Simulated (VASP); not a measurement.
# ZnBr2: band edges, masses and strain, part 6 of 11

Wanted: where the band edges of ZnBr2 lie, how heavy the carriers are and how strain moves the gap. The start is a computed cell from the Materials Project.

VASP 6.6.1, plane waves and PAW; the level of theory is named at each step.

So far, least gap on mesh and path (eV): step 3 (bands on a dense mesh, PBEsol) 3.08; step 5 (bands with spin-orbit coupling, PBEsol, spin-orbit coupling) 3.03; step 8 (bands on the mesh of the strain series, PBEsol) 3.08.

### 9. Strained cell, atoms relaxed, strain hydrostatic -0.5 %

Level of this step: PBEsol; plane waves and PAW (Zn, Br) (VASP).

Strain can move atoms inside the cell where symmetry leaves them free, so a relaxation comes before the gap is read.

INCAR reads:

```
SYSTEM = ZnBr2
PREC = Accurate
ENCUT = 400
EDIFF = 1E-06
NELM = 100
ISMEAR = 0
SIGMA = 0.02
LREAL = .FALSE.
ALGO = Normal
GGA = PS
NBANDS = 19
LORBIT = 11
LWAVE = .FALSE.
LCHARG = .FALSE.
KPAR = 4
IBRION = 2
NSW = 30
ISIF = 2
EDIFFG = -0.003
```

POSCAR reads:

```
ZnBr2
1.0
    3.1446676500     -2.1298293400      0.0000000000
    3.1446676500      2.1298293400      0.0000000000
   -1.2344666500      0.0000000000      6.9210637850
Zn Br
1 2
Direct
    0.0000000000      0.0000000000      0.0000000000
    0.2703384834      0.2703384834      0.7969717345
    0.7296615166      0.7296615166      0.2030282655
```

KPOINTS reads:

```
Automatic mesh
0
Gamma
8 8 4
0 0 0
```

PAW data sets: Zn and Br (PBE family, release 64).

Launch:

```bash
> mpirun -np 4 vasp_std
```

The program printed:

```text
[... set-up lines as in an earlier step ...]
 entering main loop
       N       E                     dE             d eps       ncg     rms          rms(c)
DAV:   1     0.158994646498E+03    0.15899E+03   -0.10368E+04  2964   0.111E+03
DAV:   2     0.705631404934E+01   -0.15194E+03   -0.14638E+03  3439   0.252E+02
DAV:   3    -0.774633732284E+01   -0.14803E+02   -0.14740E+02  3460   0.845E+01
DAV:   4    -0.797602240596E+01   -0.22969E+00   -0.22954E+00  3620   0.116E+01
DAV:   5    -0.797794104842E+01   -0.19186E-02   -0.19185E-02  3576   0.991E-01    0.630E+00
DAV:   6    -0.759271327422E+01    0.38523E+00   -0.83179E-01  3415   0.325E+01    0.465E+00
DAV:   7    -0.756221758360E+01    0.30496E-01   -0.37801E-01  3383   0.441E+00    0.159E+00
DAV:   8    -0.755975857706E+01    0.24590E-02   -0.23683E-02  3776   0.208E+00    0.341E-01
DAV:   9    -0.755925105487E+01    0.50752E-03   -0.51218E-03  3615   0.153E+00    0.704E-02
DAV:  10    -0.755924946157E+01    0.15933E-05   -0.74142E-04  3872   0.435E-01    0.435E-02
DAV:  11    -0.755928025789E+01   -0.30796E-04   -0.11243E-04  3261   0.116E-01    0.172E-02
DAV:  12    -0.755928290824E+01   -0.26504E-05   -0.29231E-05  3564   0.911E-02    0.796E-03
DAV:  13    -0.755928269296E+01    0.21529E-06   -0.46900E-06  3609   0.514E-02
   1 F= -.75592827E+01 E0= -.75592827E+01  d E =-.755928E+01
 curvature:   0.00 expect dE= 0.000E+00 dE for cont linesearch  0.000E+00
 trial: gam= 0.00000 g(F)=  0.114E-02 g(S)=  0.000E+00 ort = 0.000E+00 (trialstep = 0.100E+01)
 search vector abs. value=  0.114E-02
 bond charge predicted
       N       E                     dE             d eps       ncg     rms          rms(c)
DAV:   1    -0.755993413708E+01   -0.65123E-03   -0.72980E-02  2988   0.128E+00    0.143E-01
DAV:   2    -0.756022826237E+01   -0.29413E-03   -0.31750E-03  3429   0.333E-01    0.438E-02
DAV:   3    -0.756021973503E+01    0.85273E-05   -0.24917E-05  3707   0.474E-02    0.310E-02
DAV:   4    -0.756021591488E+01    0.38202E-05   -0.16116E-05  3346   0.290E-02    0.108E-02
DAV:   5    -0.756021583683E+01    0.78046E-07   -0.24757E-06  3074   0.137E-02
   2 F= -.75602158E+01 E0= -.75602158E+01  d E =-.933144E-03
[...]
3 F= -.75608597E+01 E0= -.75608597E+01  d E =-.157697E-02
[...]
4 F= -.75608940E+01 E0= -.75608940E+01  d E =-.161132E-02
[...]
5 F= -.75608933E+01 E0= -.75608933E+01  d E =-.161057E-02
[...]
6 F= -.75608962E+01 E0= -.75608962E+01  d E =-.292942E-05
[...]
7 F= -.75609031E+01 E0= -.75609031E+01  d E =-.978529E-05
 curvature:  -3.88 expect dE=-0.426E-05 dE for cont linesearch -0.257E-05
 ZBRENT: increasing intervall
 opt :  13.8600  next Energy=    -7.560907 (dE=-0.137E-04)
 bond charge predicted
       N       E                     dE             d eps       ncg     rms          rms(c)
DAV:   1    -0.756087178436E+01    0.31474E-04   -0.10374E-02  2976   0.468E-01    0.326E-02
DAV:   2    -0.756090847303E+01   -0.36689E-04   -0.39920E-04  3252   0.117E-01    0.113E-02
DAV:   3    -0.756090773604E+01    0.73699E-06   -0.28551E-06  3533   0.131E-02
   8 F= -.75609077E+01 E0= -.75609077E+01  d E =-.144701E-04
 curvature:  -5.93 expect dE=-0.232E-05 dE for cont linesearch -0.211E-06
 trial: gam= 0.10280 g(F)=  0.391E-06 g(S)=  0.000E+00 ort =-0.287E-06 (trialstep = 0.388E+01)
 search vector abs. value=  0.356E-06
 reached required accuracy - stopping structural energy minimisation
```

Elapsed: 32 s, on 4 MPI ranks of Intel Xeon 6975P-C (Granite Rapids), shared host; peak memory 1 GiB.

From OUTCAR (step 9):

```text
   ENCUT  =  400.0 eV  29.40 Ry    5.42 a.u.   6.19  6.19 11.46*2*pi/ulx,y,z

   NELECT =      26.0000    total number of electrons

 E-fermi :  -1.0352

 k-point     1 :       0.0000    0.0000    0.0000
  band No.  band energies     occupation
    ...
      9      -2.0606      2.00000
     10      -1.6394      2.00000
     11      -1.4792      2.00000
     12      -1.2943      2.00000
     13      -1.2397      2.00000
     14       1.9472      0.00000
     15       3.8268      0.00000
     16       5.3090      0.00000
     17       7.1509      0.00000
     18       7.9017      0.00000
    ...

  Total       -0.7873072     -1.7743631     -0.1743003      0.0000000      0.0000000     -0.0004076
  in kB      -13.6060611    -30.6641321     -3.0122166      0.0000000      0.0000000     -0.0070445
  external PRESSURE =     -15.7608032 kB  Pullay stress =       0.0000000 kB

 POSITION                                       TOTAL-FORCE (eV/Angst)
 -----------------------------------------------------------------------------------
      0.00000      0.00000      0.00000        -0.000000     -0.000000      0.000000
      0.72616      0.00000      5.50338        -0.001311      0.000000      0.001527
      4.32870      0.00000      1.41768         0.001311      0.000000     -0.001527
 -----------------------------------------------------------------------------------
    total drift:                                0.000000      0.000000      0.000000

  FREE ENERGIE OF THE ION-ELECTRON SYSTEM (eV)
  ---------------------------------------------------
  free  energy   TOTEN  =        -7.5609077360 eV

  energy  without entropy=       -7.5609077360  energy(sigma->0) =       -7.56090774

[... 4 parts as in an earlier step ...]

[... 13 further parts left out ...]
```

The steps of the relaxation:

```tsv
step	energy less that of the first step (eV)	largest force (eV/Å)
1	0.0000	0.1086
2	-0.0009	0.0702
3	-0.0016	0.0165
4	-0.0016	0.0046
5	-0.0016	0.0052
6	-0.0016	0.0048
7	-0.0016	0.0034
8	-0.0016	0.0020
```

The atoms that moved most (Å):

```tsv
atom	dx	dy	dz	length
Br2	0.010	0.000	-0.013	0.016
Br3	-0.010	0.000	0.013	0.016
```

The relaxed structure:

```cif
data_structure
_symmetry_space_group_name_H-M 'P 1'
_symmetry_Int_Tables_number 1
_cell_length_a 3.7980
_cell_length_b 3.7980
_cell_length_c 7.0303
_cell_angle_alpha 98.360
_cell_angle_beta 98.360
_cell_angle_gamma 68.218
_cell_volume 92.71
loop_
_atom_site_label
_atom_site_type_symbol
_atom_site_fract_x
_atom_site_fract_y
_atom_site_fract_z
_atom_site_occupancy
Zn1 Zn 0.00000 0.00000 0.00000 1
Br2 Br 0.27153 0.27153 0.79516 1
Br3 Br 0.72847 0.72847 0.20484 1
```

Numbers from this step:

```
SCF cycles                     : 39
bands                          : 19
free energy (TOTEN)            : -7.561 eV
Fermi energy                   : -1.035 eV
pressure                       : -1.576 GPa
gap on the k-mesh              : 3.089 eV
least direct gap on the k-mesh : 3.187 eV
```

The relaxation ends 0.5 meV an atom lower, with a largest force of 0.0020 eV/Å.

### 10. Bands of the strained cell, strain hydrostatic -0.5 %

The gap is read at the strained, relaxed geometry.

Edit INCAR of step 9 so:

```diff
@@ -10,3 +10,3 @@
 GGA = PS
-NBANDS = 19
+NBANDS = 26
 LORBIT = 11
@@ -15,5 +15,2 @@
 KPAR = 4
-IBRION = 2
-NSW = 30
 ISIF = 2
-EDIFFG = -0.003
```

POSCAR reads:

```
ZnBr2
1.0
    3.1446676500     -2.1298293400      0.0000000000
    3.1446676500      2.1298293400      0.0000000000
   -1.2344666500      0.0000000000      6.9210637850
Zn Br
1 2
Direct
    0.0000000000      0.0000000000      0.0000000000
    0.2715337735      0.2715337735      0.7951637183
    0.7284662265      0.7284662265      0.2048362817
```

KPOINTS is that of step 9.

KPOINTS_OPT reads:

```
Line mode
16
Line-mode
Reciprocal
  0.00000000   0.00000000   0.00000000 GAMMA
 -0.50000000  -0.50000000   0.00000000 Y

 -0.50000000  -0.50000000   0.00000000 Y
 -0.52461403  -0.52461403   0.31338310 F

 -0.52461403  -0.52461403   0.31338310 F
 -0.50000000  -0.50000000   0.50000000 L

 -0.50000000  -0.50000000   0.50000000 L
 -0.65026107  -0.34973893   0.50000000 I

 -0.34973893   0.34973893   0.50000000 I1
  0.00000000   0.00000000   0.50000000 Z

  0.00000000   0.00000000   0.50000000 Z
 -0.47538597  -0.47538597   0.68661690 F1

 -0.50000000  -0.50000000   0.00000000 Y
 -0.63167368  -0.36832632   0.00000000 X1

 -0.36832632   0.36832632   0.00000000 X
  0.00000000   0.00000000   0.00000000 GAMMA

  0.00000000   0.00000000   0.00000000 GAMMA
 -0.50000000   0.00000000   0.00000000 N

 -0.50000000   0.00000000   0.50000000 M
  0.00000000   0.00000000   0.00000000 GAMMA
```

Launch:

```bash
> mpirun -np 4 vasp_std
```

The program printed:

```text
[... set-up lines as in an earlier step ...]
 entering main loop
       N       E                     dE             d eps       ncg     rms          rms(c)
DAV:   1     0.163680700957E+03    0.16368E+03   -0.97944E+03  4056   0.812E+02
DAV:   2     0.102370391569E+02   -0.15344E+03   -0.14222E+03  4474   0.211E+02
DAV:   3    -0.767934700911E+01   -0.17916E+02   -0.17739E+02  5058   0.753E+01
DAV:   4    -0.798039218338E+01   -0.30105E+00   -0.30082E+00  4592   0.107E+01
DAV:   5    -0.798242683846E+01   -0.20347E-02   -0.20345E-02  5192   0.825E-01    0.616E+00
DAV:   6    -0.760007346190E+01    0.38235E+00   -0.58588E-01  5006   0.236E+01    0.450E+00
DAV:   7    -0.756416374285E+01    0.35910E-01   -0.25661E-01  4816   0.289E+00    0.165E+00
DAV:   8    -0.756122184230E+01    0.29419E-02   -0.10541E-02  4670   0.670E-01    0.326E-01
DAV:   9    -0.756084372245E+01    0.37812E-03   -0.16737E-03  5566   0.454E-01    0.588E-02
DAV:  10    -0.756088086015E+01   -0.37138E-04   -0.20740E-04  4570   0.125E-01    0.436E-02
DAV:  11    -0.756090461141E+01   -0.23751E-04   -0.22846E-05  4458   0.389E-02    0.788E-03
DAV:  12    -0.756090642340E+01   -0.18120E-05   -0.60806E-06  4918   0.303E-02    0.291E-03
DAV:  13    -0.756090700719E+01   -0.58378E-06   -0.91157E-07  3904   0.575E-03
   1 F= -.75609070E+01 E0= -.75609070E+01  d E =-.214805E-17
 Start KPOINTS_OPT (optional k-point list driver)
k-point batch [1-78\160]
       N       E                     dE             ncg
DAV:   1     0.910233025233E+03   -0.51573E+05     4058
DAV:   2    -0.109434590939E+05   -0.11854E+05     4462
DAV:   3    -0.123161057109E+05   -0.13726E+04     5128
DAV:   4    -0.123387296985E+05   -0.22624E+02     4592
DAV:   5    -0.123388768052E+05   -0.14711E+00     5234
DAV:   6    -0.123388786746E+05   -0.18694E-02     4776
DAV:   7    -0.123388787074E+05   -0.32796E-04     5226
DAV:   8    -0.123388787080E+05   -0.59504E-06     3460
[...]
k-point batch [157-160\160]
       N       E                     dE             ncg
DAV:   1     0.366972752037E+05   -0.63926E+01      208
DAV:   2     0.360753328652E+05   -0.62194E+03      216
DAV:   3     0.360040848360E+05   -0.71248E+02      262
DAV:   4     0.360029135568E+05   -0.11713E+01      230
DAV:   5     0.360029054762E+05   -0.80806E-02      272
DAV:   6     0.360029053579E+05   -0.11827E-03      236
DAV:   7     0.360029053555E+05   -0.24557E-05      272
DAV:   8     0.360029053554E+05   -0.52612E-07      162
```

The job ended after 25 s (4 MPI ranks; peak memory 1.2 GiB).

OUTCAR, selected parts (step 10):

```text
   NELECT =      26.0000    total number of electrons

 E-fermi :  -1.0294

 k-point     1 :       0.0000    0.0000    0.0000
  band No.  band energies     occupation
    ...
      9      -2.0603      2.00000
     10      -1.6393      2.00000
     11      -1.4791      2.00000
     12      -1.2940      2.00000
     13      -1.2396      2.00000
     14       1.9475      0.00000
     15       3.8269      0.00000
     16       5.3093      0.00000
     17       7.1519      0.00000
     18       7.9020      0.00000
    ...

  Total       -0.7845415     -1.7701299     -0.1729749      0.0000000      0.0000000      0.0009709
  in kB      -13.5582645    -30.5909744     -2.9893124      0.0000000      0.0000000      0.0167781
  external PRESSURE =     -15.7128505 kB  Pullay stress =       0.0000000 kB

 POSITION                                       TOTAL-FORCE (eV/Angst)
 -----------------------------------------------------------------------------------
      0.00000      0.00000      0.00000        -0.000000     -0.000000      0.000000
      0.72616      0.00000      5.50338        -0.001153      0.000000      0.001589
      4.32870      0.00000      1.41768         0.001153      0.000000     -0.001589
 -----------------------------------------------------------------------------------
    total drift:                                0.000000     -0.000000      0.000000

  FREE ENERGIE OF THE ION-ELECTRON SYSTEM (eV)
  ---------------------------------------------------
  free  energy   TOTEN  =        -7.5609070072 eV

  energy  without entropy=       -7.5609070072  energy(sigma->0) =       -7.56090701

[... 7 parts as in an earlier step ...]

[... 10 further parts left out ...]
```

This step gave:

```
SCF cycles                        : 13
bands                             : 26
Fermi energy                      : -1.029 eV
pressure                          : -1.571 GPa
least gap on mesh and path        : 3.089 eV
least direct gap on mesh and path : 3.187 eV
```

The electronic bands at the labelled points (eV, zero at the valence-band top; v1 is the highest filled band, c1 the lowest empty one):

```tsv
point	v4	v3	v2	v1	c1	c2	c3	c4
Γ	-0.50	-0.34	-0.15	-0.10	3.09	4.97	6.45	8.29
0.53 of the way	-1.57	-1.23	-0.44	-0.31	4.08	5.60	7.63	7.92
Y	-2.20	-1.43	-0.61	-0.27	3.24	5.52	7.37	7.63
0.53 of the way	-2.19	-1.42	-0.62	-0.32	3.29	5.62	7.48	7.70
F	-2.17	-1.41	-0.65	-0.43	3.39	5.79	7.73	7.84
0.47 of the way	-2.16	-1.42	-0.67	-0.47	3.42	5.87	7.92	7.96
L	-2.16	-1.42	-0.67	-0.49	3.44	5.90	7.96	8.12
0.47 of the way	-2.34	-1.61	-0.64	-0.40	3.71	6.37	7.61	8.39
I	-2.49	-1.98	-0.49	-0.36	4.27	7.34	7.47	8.46
jump to I1	-2.49	-1.98	-0.49	-0.36	4.27	7.34	7.47	8.46
0.47 of the way	-1.63	-1.28	-0.53	-0.30	4.53	7.03	7.40	7.67
Z	-0.47	-0.37	-0.35	-0.13	3.73	5.00	6.48	7.68
0.53 of the way	-1.49	-1.16	-0.57	-0.45	4.19	6.11	7.64	7.82
F1	-2.17	-1.41	-0.65	-0.43	3.39	5.79	7.73	7.84
jump to Y	-2.20	-1.43	-0.61	-0.27	3.24	5.52	7.37	7.63
0.53 of the way	-2.35	-1.54	-0.67	-0.27	3.53	6.02	7.47	7.64
X1	-2.48	-1.81	-0.62	-0.39	4.05	7.01	7.52	8.06
jump to X	-2.48	-1.81	-0.62	-0.39	4.05	7.01	7.52	8.06
0.53 of the way	-1.68	-1.23	-0.66	-0.14	4.54	6.62	7.37	8.90
Γ	-0.50	-0.34	-0.15	-0.10	3.09	4.97	6.45	8.29
0.47 of the way	-1.43	-0.87	-0.26	-0.07	4.12	5.91	6.83	8.62
N	-1.89	-0.93	-0.56	-0.05	3.86	6.42	8.24	8.54
jump to M	-1.85	-0.84	-0.35	0.00	3.59	6.03	7.84	7.94
0.47 of the way	-1.58	-0.84	-0.24	-0.06	4.19	5.76	6.99	8.83
Γ	-0.50	-0.34	-0.15	-0.10	3.09	4.97	6.45	8.29
```

Of the projections kept (Zn, Br), the largest for each band there; the rest of the weight can lie on other orbitals:

```tsv
point	v4	v3	v2	v1	c1	c2	c3	c4
Γ	Br 0.89	Br 0.98	Br 0.85	Br 0.99	Zn 0.51	Zn 0.63	Zn 0.70	Br 0.62
Y	Br 0.90	Br 0.93	Br 0.90	Br 0.87	Zn 0.59	Zn 0.50	Br 0.71	Zn 0.52
F	Br 0.90	Br 0.93	Br 0.90	Br 0.87	Zn 0.58	Zn 0.50	Br 0.71	Zn 0.51
L	Br 0.90	Br 0.93	Br 0.90	Br 0.87	Zn 0.58	Zn 0.50	Zn 0.51	Br 0.72
I	Br 0.81	Br 0.89	Br 0.94	Br 0.89	Zn 0.52	Br 0.53	Zn 0.51	Br 0.62
I1	Br 0.81	Br 0.89	Br 0.94	Br 0.89	Zn 0.52	Br 0.53	Zn 0.51	Br 0.62
```

For the least gap on mesh and path, step 8 gave 3.08 eV; this run, with strain hydrostatic -0.5 %, gives 3.09 eV.

### 11. Strained cell, atoms relaxed, strain hydrostatic 0.5 %

Edit INCAR of step 10 so:

```diff
@@ -10,3 +10,3 @@
 GGA = PS
-NBANDS = 26
+NBANDS = 19
 LORBIT = 11
@@ -15,2 +15,5 @@
 KPAR = 4
+IBRION = 2
+NSW = 30
 ISIF = 2
+EDIFFG = -0.003
```

POSCAR reads:

```
ZnBr2
1.0
    3.1762723500     -2.1512346600      0.0000000000
    3.1762723500      2.1512346600      0.0000000000
   -1.2468733500      0.0000000000      6.9906222150
Zn Br
1 2
Direct
    0.0000000000      0.0000000000      0.0000000000
    0.2703384834      0.2703384834      0.7969717345
    0.7296615166      0.7296615166      0.2030282655
```

KPOINTS is that of step 10.

Launch:

```bash
> mpirun -np 4 vasp_std
```

The program printed:

```text
[... set-up lines as in an earlier step ...]
 entering main loop
       N       E                     dE             d eps       ncg     rms          rms(c)
DAV:   1     0.158756493137E+03    0.15876E+03   -0.10393E+04  2964   0.110E+03
DAV:   2     0.740066725406E+01   -0.15136E+03   -0.14539E+03  3473   0.252E+02
DAV:   3    -0.772587083633E+01   -0.15127E+02   -0.15065E+02  3437   0.847E+01
DAV:   4    -0.796733984438E+01   -0.24147E+00   -0.24132E+00  3642   0.117E+01
[...]
DAV:  11    -0.753262692592E+01   -0.34689E-04   -0.12485E-04  3208   0.151E-01    0.167E-02
DAV:  12    -0.753262870321E+01   -0.17773E-05   -0.43259E-05  3570   0.114E-01    0.762E-03
DAV:  13    -0.753262886499E+01   -0.16177E-06   -0.46480E-06  3603   0.488E-02
   1 F= -.75326289E+01 E0= -.75326289E+01  d E =-.753263E+01
[... from here on, the cycles between the ionic steps are left out ...]
   2 F= -.75335155E+01 E0= -.75335155E+01  d E =-.886644E-03
   3 F= -.75342512E+01 E0= -.75342512E+01  d E =-.162232E-02
   4 F= -.75342512E+01 E0= -.75342512E+01  d E =-.162233E-02
   5 F= -.75342583E+01 E0= -.75342583E+01  d E =-.705603E-05
   6 F= -.75342754E+01 E0= -.75342754E+01  d E =-.242282E-04
   7 F= -.75342892E+01 E0= -.75342892E+01  d E =-.380516E-04
[...]
reached required accuracy - stopping structural energy minimisation
```

It took 29 s on 4 MPI ranks; peak memory 1 GiB.

OUTCAR, selected parts (step 11):

```text
  Total       -1.1424674     -1.8331315     -0.1654225      0.0000000      0.0000000     -0.0023119
  in kB      -19.1603327    -30.7434678     -2.7743027      0.0000000      0.0000000     -0.0387722
  external PRESSURE =     -17.5593677 kB  Pullay stress =       0.0000000 kB

 POSITION                                       TOTAL-FORCE (eV/Angst)
 -----------------------------------------------------------------------------------
      0.00000      0.00000      0.00000         0.000000      0.000000      0.000000
      0.71189      0.00000      5.58273         0.000175      0.000000      0.000584
      4.39378      0.00000      1.40789        -0.000175      0.000000     -0.000584
 -----------------------------------------------------------------------------------
    total drift:                                0.000000      0.000000      0.000000

  FREE ENERGIE OF THE ION-ELECTRON SYSTEM (eV)
  ---------------------------------------------------
  free  energy   TOTEN  =        -7.5342892495 eV

  energy  without entropy=       -7.5342892495  energy(sigma->0) =       -7.53428925

[... 2 parts as in an earlier step ...]

[... 2 further parts left out ...]
[key lines of the parts left out:]
E-fermi :  -1.2525
```

Step by step:

```tsv
step	energy less that of the first step (eV)	largest force (eV/Å)
1	0.0000	0.1046
2	-0.0009	0.0706
3	-0.0016	0.0078
4	-0.0016	0.0075
5	-0.0016	0.0067
6	-0.0016	0.0043
7	-0.0017	0.0006
```

The atoms that moved most (Å):

```tsv
atom	dx	dy	dz	length
Br2	-0.012	0.000	0.011	0.016
Br3	0.012	0.000	-0.011	0.016
```

The relaxed structure:

```
Zn Br
1.0
     3.17627   -2.15123    0.00000
     3.17627    2.15123    0.00000
    -1.24687    0.00000    6.99062
Zn Br
1 2
Direct
  0.00000 0.00000 0.00000
  0.26881 0.26881 0.79860
  0.73119 0.73119 0.20140
```

The relaxation ends 0.6 meV an atom lower, with a largest force of 6.1e-4 eV/Å.

[end of part 6 of 11]

[Lines on the potential files, build, host, timing and source positions are cut from VASP's logs without a mark.]

[Logs are printed without paths, hosts, clocks, repeated set-up lines and the standing remarks that a program may print on its own settings, such as how far it seeks lower states.]

[Hosts, paths, dates, database ids (printed as entryN), source tags and the programs' standing remarks are cut or masked in the printed files.]

[In band tables of VASP the shares of atoms and orbitals are scaled to a sum of 1 inside the atoms' spheres.]
